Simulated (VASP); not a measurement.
# Sr2Mg (Pm) in VASP: single point with PBEsol

Aim: the single point of Sr2Mg with PBEsol.

All numbers are computed with VASP 6.6.1; they aren't measurements. Logs are shortened: lines on timing, memory, paths and dates and some standing lists are left out, and cuts for length are marked.

## Step 1: The cell of the first run

Symmetry: Pm, No. 6, monoclinic system. The conventional cell has a = 6.876 Å, b = 6.291 Å, c = 6.876 Å, α = 90.00°, β = 120.00°, γ = 90.00°. Within 5.0 Å of Sr (site symmetry m) lie 8 Sr at 3.80 to 4.22 Å and 4 Mg at 3.85 Å. Within 5.1 Å of Sr (site symmetry m) lie 8 Sr at 3.85 to 4.22 Å and 4 Mg at 3.85 Å. Within 5.0 Å of Sr (site symmetry m) lie 8 Sr at 3.80 to 4.17 Å and 4 Mg at 3.85 to 3.90 Å. Sr (site symmetry m) has 6 Sr at 3.93 to 3.98 Å and 6 Mg at 3.97 Å within 5.2 Å. Mg (site symmetry m) has 9 Sr at 3.85 to 3.97 Å and 3 Mg at 3.97 Å within 5.1 Å. Within 5.1 Å of Mg (site symmetry m) lie 9 Sr at 3.85 to 3.97 Å and 3 Mg at 3.97 Å.

## Step 2: Single point, PBEsol

Input file INCAR:

```
SYSTEM = Sr2Mg
  PREC = Accurate
  ENCUT = 520
  EDIFF = 1E-6
  ISMEAR = 1
  SIGMA = 0.1
  LREAL = .FALSE.
  LASPH = .TRUE.
  NELM = 100
  ALGO = Normal
  ISIF = 2
  LWAVE = .FALSE.
  LCHARG = .FALSE.
  GGA = PS
  NBANDS = 31
```

Input file KPOINTS:

```
regular mesh
0
G
  5 5 4
  0 0 0
```

Input file POSCAR:

```
Sr2Mg
1.0
    6.8762229200      0.0000000000      0.0000000000
   -3.4381114600      5.9549837300      0.0000000000
    0.0000000000      0.0000000000      6.2913830000
Sr Mg
4 2
Direct
    0.6454134998      0.0000000000      0.5000000000
    0.3545865003      0.3545865003      0.5000000000
    0.0083963285      0.6622061569      0.5000000000
    0.0000000000      0.0000000000      0.0000000000
    0.6666666711      0.3333333305      0.0000000000
    0.3333333312      0.6666666711      0.0000000000
```

Potentials or basis: VASP PAW PBE potentials, release 64 (Sr_sv, Mg).

Command:

```console
cat potpaw_PBE.64/Sr_sv/POTCAR potpaw_PBE.64/Mg/POTCAR > POTCAR
mpirun -np 1 vasp_std > vasp.out
```

OUTCAR:

```text
SYSTEM = Sr2Mg
   PREC = Accurate
   ENCUT = 520
   EDIFF = 1E-6
   ISMEAR = 1
   LREAL = .FALSE.
   LASPH = .TRUE.
   NELM = 100
   ISIF = 2
   GGA = PS

 ion  position               nearest neighbor table
   1  0.645  0.000  0.500-   3 3.80   2 3.85   2 3.85   5 3.85   5 3.85   6 3.85   6 3.85   3 3.95
                             4 3.98   4 3.98   3 4.17   2 4.22
   2  0.355  0.355  0.500-   1 3.85   1 3.85   6 3.85   6 3.85   5 3.85   5 3.85   3 3.90   3 3.90
                             4 3.98   4 3.98   3 4.12   1 4.22
   3  0.008  0.662  0.500-   1 3.80   6 3.85   6 3.85   2 3.90   2 3.90   5 3.90   5 3.90   4 3.93
                             4 3.93   1 3.95   2 4.12   1 4.17
   4  0.000  0.000  0.000-   3 3.93   3 3.93   5 3.97   6 3.97   6 3.97   5 3.97   6 3.97   5 3.97
                             1 3.98   1 3.98   2 3.98   2 3.98
   5  0.667  0.333  0.000-   1 3.85   1 3.85   2 3.85   2 3.85   3 3.90   3 3.90   4 3.97   4 3.97
                             4 3.97
   6  0.333  0.667  0.000-   3 3.85   3 3.85   1 3.85   1 3.85   2 3.85   2 3.85   4 3.97   4 3.97
                             4 3.97

  LATTYP: Found a hexagonal cell.
 ALAT       =     6.8762229200
 C/A-ratio  =     0.9149475043

  Lattice vectors:

 A1 = (   6.8762229200,   0.0000000000,   0.0000000000)
 A2 = (  -3.4381114600,   5.9549837300,   0.0000000000)
 A3 = (   0.0000000000,   0.0000000000,   6.2913830000)

Analysis of symmetry for initial positions (statically):
=====================================================================
 Subroutine PRICEL returns:
 Original cell was already a primitive cell.

 Routine SETGRP: Setting up the symmetry group for a
 hexagonal supercell.

 Subroutine GETGRP returns: Found  2 space group operations
 (whereof  2 operations were pure point group operations)
 out of a pool of 24 trial point group operations.

The static configuration has the point symmetry C_1h.

Analysis of symmetry for dynamics (positions and initial velocities):
=====================================================================
 Subroutine PRICEL returns:
 Original cell was already a primitive cell.

 Routine SETGRP: Setting up the symmetry group for a
 hexagonal supercell.

 Subroutine GETGRP returns: Found  2 space group operations
 (whereof  2 operations were pure point group operations)
 out of a pool of 24 trial point group operations.

The dynamic configuration has the point symmetry C_1h.

 Subroutine INISYM returns: Found  2 space group operations
 (whereof  2 operations are pure point group operations),
 and found     1 'primitive' translations

----------------------------------------------------------------------------------------

                                     Primitive cell

  volume of cell :     257.6183

  direct lattice vectors                    reciprocal lattice vectors
     6.876222920  0.000000000  0.000000000     0.145428677  0.083963286  0.000000000
    -3.438111460  5.954983730  0.000000000     0.000000000  0.167926571  0.000000000
     0.000000000  0.000000000  6.291383000     0.000000000  0.000000000  0.158947564

  length of vectors
     6.876222920  6.876222919  6.291383000     0.167926571  0.167926571  0.158947564

  position of ions in fractional coordinates (direct lattice)
     0.645413500  0.000000000  0.500000000
     0.354586500  0.354586500  0.500000000
     0.008396328  0.662206157  0.500000000
     0.000000000  0.000000000  0.000000000
     0.666666671  0.333333330  0.000000000
     0.333333331  0.666666671  0.000000000

  ion indices of the primitive-cell ions
   primitive index   ion index
                 1           1
                 2           2
                 3           3
                 4           4
                 5           5
                 6           6

----------------------------------------------------------------------------------------

 KPOINTS: regular mesh

Automatic generation of k-mesh.
 Grid dimensions read from file:
 generate k-points for:    5    5    4

 Generating k-lattice:

  Cartesian coordinates                     Fractional coordinates (reciprocal lattice)
     0.029085735  0.016792657  0.000000000     0.200000000  0.000000000  0.000000000
     0.000000000  0.033585314  0.000000000     0.000000000  0.200000000  0.000000000
     0.000000000  0.000000000  0.039736891     0.000000000  0.000000000  0.250000000

  Length of vectors
     0.033585314  0.033585314  0.039736891

  Shift w.r.t. Gamma in fractional coordinates (k-lattice)
     0.000000000  0.000000000  0.000000000

 Subroutine IBZKPT returns following result:
 ===========================================

 Found     39 irreducible k-points:

 Following reciprocal coordinates:
            Coordinates               Weight
  0.000000  0.000000  0.000000      1.000000
  0.200000  0.000000  0.000000      2.000000
  0.000000  0.200000  0.000000      2.000000
 -0.200000  0.200000  0.000000      2.000000
  0.400000  0.000000  0.000000      2.000000
  0.000000  0.400000  0.000000      2.000000
[... 16 lines left out ...]
 -0.400000  0.200000  0.250000      4.000000
  0.400000  0.200000  0.250000      4.000000
 [... further k-points ...]
   k-points           NKPTS =     39   k-points in BZ     NKDIM =     39   number of bands    NBANDS=     31
   number of dos      NEDOS =    301   number of ions     NIONS =      6
   total plane-waves  NPLWV = 139968
   dimension x,y,z NGX =    54 NGY =   54 NGZ =   48
   dimension x,y,z NGXF=   108 NGYF=  108 NGZF=   96
   ions per type =               4   2
   NGX,Y,Z   is equivalent  to a cutoff of  13.06, 13.06, 12.68 a.u.
   NGXF,Y,Z  is equivalent  to a cutoff of  26.11, 26.11, 25.37 a.u.
 SYSTEM =  Sr2Mg
   PREC   = accura    normal or accurate (medium, high low for compatibility)
   ISTART =      0    job   : 0-new  1-cont  2-samecut
   ICHARG =      2    charge: 1-file 2-atom 10-const
   ISPIN  =      1    spin polarized calculation?
   LNONCOLLINEAR =      F non collinear calculations
   LSORBIT =      F    spin-orbit coupling
   LASPH  =      T    aspherical Exc in radial PAW
   ENCUT  =  520.0 eV  38.22 Ry    6.18 a.u.  12.79 12.79 11.70*2*pi/ulx,y,z
   NELM   =    100;   NELMIN=  2; NELMDL= -5     # of ELM steps
   EDIFF  = 0.1E-05   stopping-criterion for ELM
   LREAL  =      F    real-space projection
[... 7 lines left out ...]
   TEBEG  =    0.0;   TEEND  =   0.0 temperature during run
   PSTRESS=    0.0 pullay stress
   NELECT =      44.0000    total number of electrons
   NUPDOWN=      -1.0000    fix difference up-down
   EMIN   =  10.00;   EMAX   =-10.00  energy-range for DOS
   EFERMI =   0.00;   METHOD = LEGACY
   ISMEAR =     1;   SIGMA  =   0.10  broadening in eV -4-tet -1-fermi 0-gaus
   EFERMI_NEDOS =   21; number of points for ismear=-14 and -15
   IALGO  =     38    algorithm
   IMIX   =      4    mixing-type and parameters
     AMIX     =   0.40;   BMIX     =  1.00
     AMIX_MAG =   1.60;   BMIX_MAG =  1.00
  volume/ion in A,a.u.               =      42.94       289.75
  Fermi-wavevector in a.u.,A,eV,Ry     =   0.908309  1.716455 11.225144  0.825025
  Thomas-Fermi vector in A             =   2.032220
   LORBIT       =      0    0 simple, 1 ext, 2 COOP (PROOUT), +10 PAW based schemes
   GGA     = PS    functional components
   LHFCALC =     F    Hartree Fock is set to
   AEXX    =    0.0000 exact exchange contribution
   IVDW    =     0    specifies the selected vdW correction
   LEPSILON=     F    determine dielectric tensor
   LRPA    =     F    only Hartree local field effects (RPA)
 non-spin polarized calculation
 Methfessel and Paxton  Order N= 1 SIGMA  =   0.10
  energy-cutoff  :      520.00
  volume of cell :      257.62
 maximum number of plane-waves:      6962
 NGX is ok and might be reduce to    54
   NGX = 25   NGY = 25   NGZ = 23

 number of electron      44.0000001 magnetization

 Free energy of the ion-electron system (eV)
  ---------------------------------------------------
  ext. energy  EPLUGINS =         0.00000000
  ---------------------------------------------------
  free energy    TOTEN  =       -10.31494353 eV

  energy without entropy =      -10.31444993  energy(sigma->0) =      -10.31477899

 E-fermi :   1.6786     XC(G=0):  -7.7615

 val. band max:        1.6758255050   @ k =   0.4000   0.0000   0.0000
 cond. band min:       1.6868585112   @ k =  -0.2000   0.4000   0.0000
 fundamental gap:      0.0110330063
 Fermi energy:         1.6786172768

 k-point     1 :       0.0000    0.0000    0.0000
  band No.  band energies     occupation
      1     -34.7410      2.00000
      2     -34.5495      2.00000
      3     -34.5207      2.00000
      4     -34.5158      2.00000
      5     -16.8191      2.00000
      6     -16.7619      2.00000
[... 23 lines left out ...]
     30       4.1834      0.00000
     31       4.2443      0.00000

 k-point     2 :       0.2000    0.0000    0.0000
  band No.  band energies     occupation
      1     -34.7409      2.00000
      2     -34.5465      2.00000
      3     -34.5230      2.00000
      4     -34.5166      2.00000
      5     -16.8165      2.00000
      6     -16.7695      2.00000
[... 23 lines left out ...]
     30       3.7456      0.00000
     31       3.9398      0.00000

 k-point     3 :       0.0000    0.2000    0.0000
  band No.  band energies     occupation
      1     -34.7409      2.00000
      2     -34.5464      2.00000
      3     -34.5222      2.00000
      4     -34.5175      2.00000
      5     -16.8167      2.00000
      6     -16.7731      2.00000
[... 23 lines left out ...]
     30       3.7767      0.00000
     31       3.8738      0.00000

 k-point     4 :      -0.2000    0.2000    0.0000
  band No.  band energies     occupation
      1     -34.7409      2.00000
      2     -34.5466      2.00000
      3     -34.5217      2.00000
      4     -34.5179      2.00000
      5     -16.8166      2.00000
      6     -16.7706      2.00000
[... 635 lines left out ...]
     30       3.7220      0.00000
     31       4.0146      0.00000

 k-point    23 :      -0.4000    0.2000    0.2500
  band No.  band energies     occupation
      1     -34.7406      2.00000
      2     -34.5417      2.00000
      3     -34.5256      2.00000
      4     -34.5192      2.00000
      5     -16.8229      2.00000
      6     -16.7679      2.00000
[... 23 lines left out ...]
     30       3.7419      0.00000
     31       3.9370      0.00000

 k-point    24 :       0.4000    0.2000    0.2500
  band No.  band energies     occupation
      1     -34.7406      2.00000
      2     -34.5350      2.00000
      3     -34.5315      2.00000
      4     -34.5201      2.00000
      5     -16.8218      2.00000
      6     -16.7654      2.00000
[... 23 lines left out ...]
     30       3.6303     -0.00000
     31       4.1371      0.00000

 [... further k-points ...]
[... 5 lines left out ...]
  --------------------------------------------------------------------------------------
  -------------------------------------------------------------------------------------
  Total       -1.1218928     -1.1804026     -0.7564583     -0.0892605      0.0000000      0.0000000
  in kB       -6.9772660     -7.3411497     -4.7045588     -0.5551283      0.0000000      0.0000000
  external PRESSURE =      -6.3409915 kB  Pullay stress =       0.0000000 kB

 VOLUME and BASIS-vectors are now :
 -----------------------------------------------------------------------------
  energy-cutoff  :      520.00
  volume of cell :      257.62
      direct lattice vectors                 reciprocal lattice vectors
     6.876222920  0.000000000  0.000000000     0.145428677  0.083963286  0.000000000
    -3.438111460  5.954983730  0.000000000     0.000000000  0.167926571  0.000000000
     0.000000000  0.000000000  6.291383000     0.000000000  0.000000000  0.158947564

 POSITION                                       TOTAL-FORCE (eV/Angst)
 -----------------------------------------------------------------------------------
      4.43801      0.00000      3.14569         0.077760      0.112803      0.000000
      1.21911      2.11156      3.14569        -0.030975      0.046874      0.000000
     -2.21900      3.94343      3.14569        -0.030224     -0.214004      0.000000
      0.00000      0.00000      0.00000        -0.015361      0.025009      0.000000
      3.43811      1.98499      0.00000         0.000914      0.018087      0.000000
     -0.00000      3.96999      0.00000        -0.002113      0.011231      0.000000
 -----------------------------------------------------------------------------------
    total drift:                               -0.000008      0.000054     -0.000000

  FREE ENERGIE OF THE ION-ELECTRON SYSTEM (eV)
  ---------------------------------------------------
  free  energy   TOTEN  =       -10.3149435294 eV

  energy  without entropy=      -10.3144499255  energy(sigma->0) =      -10.31477899
```

Run time: 9.7 min. Hardware: 1 thread of Intel Xeon 8259CL, shared host; peak memory 0.54 GiB.

Results:

| Item | Value |
| --- | --- |
| Free energy | -10.3149 eV |
| Pressure | -0.6 GPa |
| Largest force | 0.216 eV/Å |
| Band gap on the k mesh | zero (bands 22 and 23 overlap by 0.41 eV) |

Forces in eV/Å, atoms in the order of the input:
```
Sr   0.078  0.113  0.000
Sr  -0.031  0.047  0.000
Sr  -0.030 -0.214  0.000
Sr  -0.015  0.025  0.000
Mg   0.001  0.018  0.000
Mg  -0.002  0.011  0.000
```

Caveat: the PAW data sets were made with another functional, which shifts forces and pressure a little.
